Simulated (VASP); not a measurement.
# Cs2NaYBr6 (Fm-3m) in VASP: single point with PBE

Aim: the single point of Cs2NaYBr6 with PBE.

Everything below comes from runs of VASP 6.6.1. Logs are shortened: lines on timing, memory, paths and dates and some standing lists are left out, and cuts for length are marked.

**1. The crystal as given**

It takes space group Fm-3m (No. 225, cubic). The conventional cell has a = 11.471 Å, b = 11.471 Å, c = 11.471 Å, α = 90.00°, β = 90.00°, γ = 90.00°. Na (site symmetry m-3m) is surrounded by 6 Br at 2.93 Å. Br (site symmetry 4mm) has 1 Y at 2.81 Å and 1 Na at 2.93 Å as nearest neighbours. Around Y (site symmetry m-3m) lie 6 Br at 2.81 Å. Cs (site symmetry -43m) has 12 Br at 4.06 Å as nearest neighbours.

**2. Single point, PBE**

INCAR

```
PREC = Accurate
ENCUT = 520
EDIFF = 1E-6
ISMEAR = 0
SIGMA = 0.0252
LREAL = F
LASPH = T
NELM = 80
ALGO = Fast
ISIF = 2
LWAVE = F
LCHARG = T
GGA = PE
LELF = T
LVHAR = T
NBANDS = 50
```

KPOINTS

```
Automatic mesh
0
Gamma
  4 4 4
```

POSCAR

```
Cs2NaYBr6
1.0
    0.0000000000      5.7356490000      5.7356490000
    5.7356490000      0.0000000000      5.7356490000
    5.7356490000      5.7356490000      0.0000000000
Na Br Y Cs
1 6 1 2
Direct
    0.5000000000      0.5000000000      0.5000000000
    0.7554000000      0.2446000000      0.2446000000
    0.2446000000      0.7554000000      0.2446000000
    0.2446000000      0.7554000000      0.7554000000
    0.7554000000      0.2446000000      0.7554000000
    0.2446000000      0.2446000000      0.7554000000
    0.7554000000      0.7554000000      0.2446000000
    0.0000000000      0.0000000000      0.0000000000
    0.2500000000      0.2500000000      0.2500000000
    0.7500000000      0.7500000000      0.7500000000
```

Potentials or basis: VASP PAW PBE potentials, release 64 (Na_pv, Br, Y_sv, Cs_sv).

Launch:

```sh
cat potpaw_PBE.64/Na_pv/POTCAR potpaw_PBE.64/Br/POTCAR potpaw_PBE.64/Y_sv/POTCAR potpaw_PBE.64/Cs_sv/POTCAR > POTCAR
mpirun -np 1 vasp_std > vasp.out
```

OUTCAR:

```text
PREC = Accurate
   ENCUT = 520
   EDIFF = 1E-6
   ISMEAR = 0
   LREAL = F
   LASPH = T
   NELM = 80
   ISIF = 2
   GGA = PE

 ion  position               nearest neighbor table
   1  0.500  0.500  0.500-
   2  0.755  0.245  0.245-   8 2.81
   3  0.245  0.755  0.245-   8 2.81
   4  0.245  0.755  0.755-   8 2.81
   5  0.755  0.245  0.755-   8 2.81
   6  0.245  0.245  0.755-   8 2.81
   7  0.755  0.755  0.245-   8 2.81
   8  0.000  0.000  0.000-   2 2.81   3 2.81   4 2.81   5 2.81   6 2.81   7 2.81
   9  0.250  0.250  0.250-
  10  0.750  0.750  0.750-

  LATTYP: Found a face centered cubic cell.
 ALAT       =    11.4712980000

  Lattice vectors:

 A1 = (   0.0000000000,   5.7356490000,   5.7356490000)
 A2 = (   5.7356490000,   0.0000000000,   5.7356490000)
 A3 = (   5.7356490000,   5.7356490000,   0.0000000000)

Analysis of symmetry for initial positions (statically):
=====================================================================
 Subroutine PRICEL returns:
 Original cell was already a primitive cell.

 Routine SETGRP: Setting up the symmetry group for a
 face centered cubic supercell.

 Subroutine GETGRP returns: Found 48 space group operations
 (whereof 48 operations were pure point group operations)
 out of a pool of 48 trial point group operations.

The static configuration has the point symmetry O_h .

Analysis of symmetry for dynamics (positions and initial velocities):
=====================================================================
 Subroutine PRICEL returns:
 Original cell was already a primitive cell.

 Routine SETGRP: Setting up the symmetry group for a
 face centered cubic supercell.

 Subroutine GETGRP returns: Found 48 space group operations
 (whereof 48 operations were pure point group operations)
 out of a pool of 48 trial point group operations.

The dynamic configuration has the point symmetry O_h .

 Subroutine INISYM returns: Found 48 space group operations
 (whereof 48 operations are pure point group operations),
 and found     1 'primitive' translations

----------------------------------------------------------------------------------------

                                     Primitive cell

  volume of cell :     377.3790

  direct lattice vectors                    reciprocal lattice vectors
     0.000000000  5.735649000  5.735649000    -0.087174093  0.087174093  0.087174093
     5.735649000  0.000000000  5.735649000     0.087174093 -0.087174093  0.087174093
     5.735649000  5.735649000  0.000000000     0.087174093  0.087174093 -0.087174093

  length of vectors
     8.111432605  8.111432605  8.111432605     0.150989958  0.150989958  0.150989958

  position of ions in fractional coordinates (direct lattice)
     0.500000000  0.500000000  0.500000000
     0.755400000  0.244600000  0.244600000
     0.244600000  0.755400000  0.244600000
     0.244600000  0.755400000  0.755400000
     0.755400000  0.244600000  0.755400000
     0.244600000  0.244600000  0.755400000
     0.755400000  0.755400000  0.244600000
     0.000000000  0.000000000  0.000000000
     0.250000000  0.250000000  0.250000000
     0.750000000  0.750000000  0.750000000

  ion indices of the primitive-cell ions
   primitive index   ion index
                 1           1
                 2           2
                 3           3
                 4           4
                 5           5
                 6           6
                 7           7
                 8           8
                 9           9
                10          10

----------------------------------------------------------------------------------------

 KPOINTS: Automatic mesh

Automatic generation of k-mesh.
 Grid dimensions read from file:
 generate k-points for:    4    4    4

 Generating k-lattice:

  Cartesian coordinates                     Fractional coordinates (reciprocal lattice)
    -0.021793523  0.021793523  0.021793523     0.250000000  0.000000000  0.000000000
     0.021793523 -0.021793523  0.021793523     0.000000000  0.250000000  0.000000000
     0.021793523  0.021793523 -0.021793523     0.000000000  0.000000000  0.250000000

  Length of vectors
     0.037747490  0.037747490  0.037747490

  Shift w.r.t. Gamma in fractional coordinates (k-lattice)
     0.000000000  0.000000000  0.000000000

 Subroutine IBZKPT returns following result:
 ===========================================

 Found      8 irreducible k-points:

 Following reciprocal coordinates:
            Coordinates               Weight
  0.000000  0.000000  0.000000      1.000000
  0.250000  0.000000  0.000000      8.000000
  0.500000  0.000000  0.000000      4.000000
  0.250000  0.250000  0.000000      6.000000
  0.500000  0.250000  0.000000     24.000000
 -0.250000  0.250000  0.000000     12.000000
  0.500000  0.500000  0.000000      3.000000
 -0.250000  0.500000  0.250000      6.000000
   k-points           NKPTS =      8   k-points in BZ     NKDIM =      8   number of bands    NBANDS=     50
   number of dos      NEDOS =    301   number of ions     NIONS =     10
   total plane-waves  NPLWV = 216000
   dimension x,y,z NGX =    60 NGY =   60 NGZ =   60
   dimension x,y,z NGXF=   120 NGYF=  120 NGZF=  120
   ions per type =               1   6   1   2
   NGX,Y,Z   is equivalent  to a cutoff of  12.30, 12.30, 12.30 a.u.
   NGXF,Y,Z  is equivalent  to a cutoff of  24.59, 24.59, 24.59 a.u.
 SYSTEM =  unknown system
   PREC   = accura    normal or accurate (medium, high low for compatibility)
   ISTART =      0    job   : 0-new  1-cont  2-samecut
   ICHARG =      2    charge: 1-file 2-atom 10-const
   ISPIN  =      1    spin polarized calculation?
   LNONCOLLINEAR =      F non collinear calculations
   LSORBIT =      F    spin-orbit coupling
   LASPH  =      T    aspherical Exc in radial PAW
   ENCUT  =  520.0 eV  38.22 Ry    6.18 a.u.  15.08 15.08 15.08*2*pi/ulx,y,z
   NELM   =     80;   NELMIN=  2; NELMDL= -5     # of ELM steps
   EDIFF  = 0.1E-05   stopping-criterion for ELM
   LREAL  =      F    real-space projection
   EDIFFG = 0.1E-04   stopping-criterion for IOM
   NSW    =      0    number of steps for IOM
   IBRION =     -1    ionic relax: 0-MD 1-quasi-New 2-CG
   NFREE  =      0    steps in history (QN), initial steepest desc. (CG)
   ISIF   =      2    stress and relaxation
   ISYM   =      2    0-nonsym 1-usesym 2-fastsym
   POTIM  = 0.5000    time-step for ionic-motion
   TEBEG  =    0.0;   TEEND  =   0.0 temperature during run
   PSTRESS=    0.0 pullay stress
   NELECT =      78.0000    total number of electrons
   NUPDOWN=      -1.0000    fix difference up-down
   EMIN   =  10.00;   EMAX   =-10.00  energy-range for DOS
   EFERMI =   0.00;   METHOD = LEGACY
   ISMEAR =     0;   SIGMA  =   0.03  broadening in eV -4-tet -1-fermi 0-gaus
   EFERMI_NEDOS =   21; number of points for ismear=-14 and -15
   IALGO  =     68    algorithm
   IMIX   =      4    mixing-type and parameters
     AMIX     =   0.40;   BMIX     =  1.00
     AMIX_MAG =   1.60;   BMIX_MAG =  1.00
  volume/ion in A,a.u.               =      37.74       254.67
  Fermi-wavevector in a.u.,A,eV,Ry     =   0.967937  1.829136 12.747329  0.936902
  Thomas-Fermi vector in A             =   2.097865
   LORBIT       =      0    0 simple, 1 ext, 2 COOP (PROOUT), +10 PAW based schemes
   GGA     = PE    functional components
   LHFCALC =     F    Hartree Fock is set to
   AEXX    =    0.0000 exact exchange contribution
   IVDW    =     0    specifies the selected vdW correction
   LEPSILON=     F    determine dielectric tensor
   LRPA    =     F    only Hartree local field effects (RPA)
 non-spin polarized calculation
 RMM-DIIS sequential band-by-band and
 Gauss-broadening in eV      SIGMA  =   0.03
  energy-cutoff  :      520.00
  volume of cell :      377.38
 maximum number of plane-waves:     10200
   NGX = 31   NGY = 31   NGZ = 31

 number of electron      77.9999996 magnetization

 Free energy of the ion-electron system (eV)
  ---------------------------------------------------
  ext. energy  EPLUGINS =         0.00000000
  ---------------------------------------------------
  free energy    TOTEN  =       -37.90364116 eV

  energy without entropy =      -37.90364116  energy(sigma->0) =      -37.90364116

 E-fermi :  -0.5732     XC(G=0):  -7.6348

 val. band max:       -0.8143149042   @ k =   0.0000   0.0000   0.0000
 cond. band min:       3.3807276052   @ k =   0.0000   0.0000   0.0000
 fundamental gap:      4.1950425094
 Fermi energy:        -0.5731623783

 k-point     1 :       0.0000    0.0000    0.0000
  band No.  band energies     occupation
      1     -42.2431      2.00000
      2     -22.7480      2.00000
      3     -22.7480      2.00000
      4     -22.7480      2.00000
      5     -22.2358      2.00000
      6     -22.2358      2.00000
[... 42 lines left out ...]
     49       5.3203      0.00000
     50       5.4472      0.00000

 k-point     2 :       0.2500    0.0000    0.0000
  band No.  band energies     occupation
      1     -42.2431      2.00000
      2     -22.7480      2.00000
      3     -22.7480      2.00000
      4     -22.7480      2.00000
      5     -22.2358      2.00000
      6     -22.2358      2.00000
[... 42 lines left out ...]
     49       5.8258      0.00000
     50       5.8483      0.00000

 k-point     3 :       0.5000    0.0000    0.0000
  band No.  band energies     occupation
      1     -42.2431      2.00000
      2     -22.7480      2.00000
      3     -22.7480      2.00000
      4     -22.7480      2.00000
      5     -22.2358      2.00000
      6     -22.2358      2.00000
[... 254 lines left out ...]
     49       6.3281      0.00000
     50       6.8237      0.00000

 k-point     8 :      -0.2500    0.5000    0.2500
  band No.  band energies     occupation
      1     -42.2431      2.00000
      2     -22.7480      2.00000
      3     -22.7480      2.00000
      4     -22.7480      2.00000
      5     -22.2358      2.00000
      6     -22.2358      2.00000
[... 42 lines left out ...]
     49       6.3344      0.00000
     50       6.3636      0.00000

------------------------ aborting loop because EDIFF is reached ----------------------------------------

  FORCE on cell =-STRESS in cart. coord.  units (eV):
  Direction    XX          YY          ZZ          XY          YZ          ZX
  --------------------------------------------------------------------------------------
  -------------------------------------------------------------------------------------
  Total       -0.0508932     -0.0508932     -0.0508932     -0.0000000      0.0000000     -0.0000000
  in kB       -0.2160690     -0.2160690     -0.2160690     -0.0000000      0.0000000     -0.0000000
  external PRESSURE =      -0.2160690 kB  Pullay stress =       0.0000000 kB

 VOLUME and BASIS-vectors are now :
 -----------------------------------------------------------------------------
  energy-cutoff  :      520.00
  volume of cell :      377.38
      direct lattice vectors                 reciprocal lattice vectors
     0.000000000  5.735649000  5.735649000    -0.087174093  0.087174093  0.087174093
     5.735649000  0.000000000  5.735649000     0.087174093 -0.087174093  0.087174093
     5.735649000  5.735649000  0.000000000     0.087174093  0.087174093 -0.087174093

 POSITION                                       TOTAL-FORCE (eV/Angst)
 -----------------------------------------------------------------------------------
      5.73565      5.73565      5.73565        -0.000000     -0.000000     -0.000000
      2.80588      5.73565      5.73565        -0.105598     -0.000000     -0.000000
      5.73565      2.80588      5.73565        -0.000000     -0.105598     -0.000000
      8.66542      5.73565      5.73565         0.105598     -0.000000     -0.000000
      5.73565      8.66542      5.73565        -0.000000      0.105598     -0.000000
      5.73565      5.73565      2.80588        -0.000000     -0.000000     -0.105598
      5.73565      5.73565      8.66542        -0.000000     -0.000000      0.105598
      0.00000      0.00000      0.00000        -0.000000     -0.000000     -0.000000
      2.86782      2.86782      2.86782         0.000000     -0.000000     -0.000000
      8.60347      8.60347      8.60347         0.000000      0.000000     -0.000000
 -----------------------------------------------------------------------------------
    total drift:                                0.000000      0.000000      0.000000

  FREE ENERGIE OF THE ION-ELECTRON SYSTEM (eV)
  ---------------------------------------------------
  free  energy   TOTEN  =       -37.9036411594 eV

  energy  without entropy=      -37.9036411594  energy(sigma->0) =      -37.90364116
```

It took 3.3 min on 1 thread of Intel Xeon 6975P-C (Granite Rapids), shared host; peak memory 0.59 GiB.

Results:

| Property | Result |
| --- | --- |
| Free energy | -37.9036 eV |
| Pressure | 0.0 GPa |
| Largest force | 0.106 eV/Å |
| Band gap on the k mesh | 4.20 eV, direct |

Forces on the atoms (eV/Å):
```
Na   0.000  0.000  0.000
Br  -0.106  0.000  0.000
Br   0.000 -0.106  0.000
Br   0.106  0.000  0.000
Br   0.000  0.106  0.000
Br   0.000  0.000 -0.106
Br   0.000  0.000  0.106
Y    0.000  0.000  0.000
Cs   0.000  0.000  0.000
Cs   0.000  0.000  0.000
```

Levels at points of the mesh, in eV from the valence-band top:
| k point | band 37 | band 38 | band 39 | band 40 | band 41 | band 42 |
| --- | --- | --- | --- | --- | --- | --- |
| (0.00, 0.00, 0.00) | 0.00 | 0.00 | 0.00 | 4.20 | 4.20 | 4.20 |
| (0.50, 0.00, 0.00) | -0.30 | -0.30 | -0.23 | 4.31 | 4.42 | 4.42 |
| (0.50, 0.50, 0.00) | -0.41 | -0.41 | -0.02 | 4.25 | 4.65 | 4.65 |

Caveat: spin-orbit coupling is left out, which moves the levels of the heavy elements.
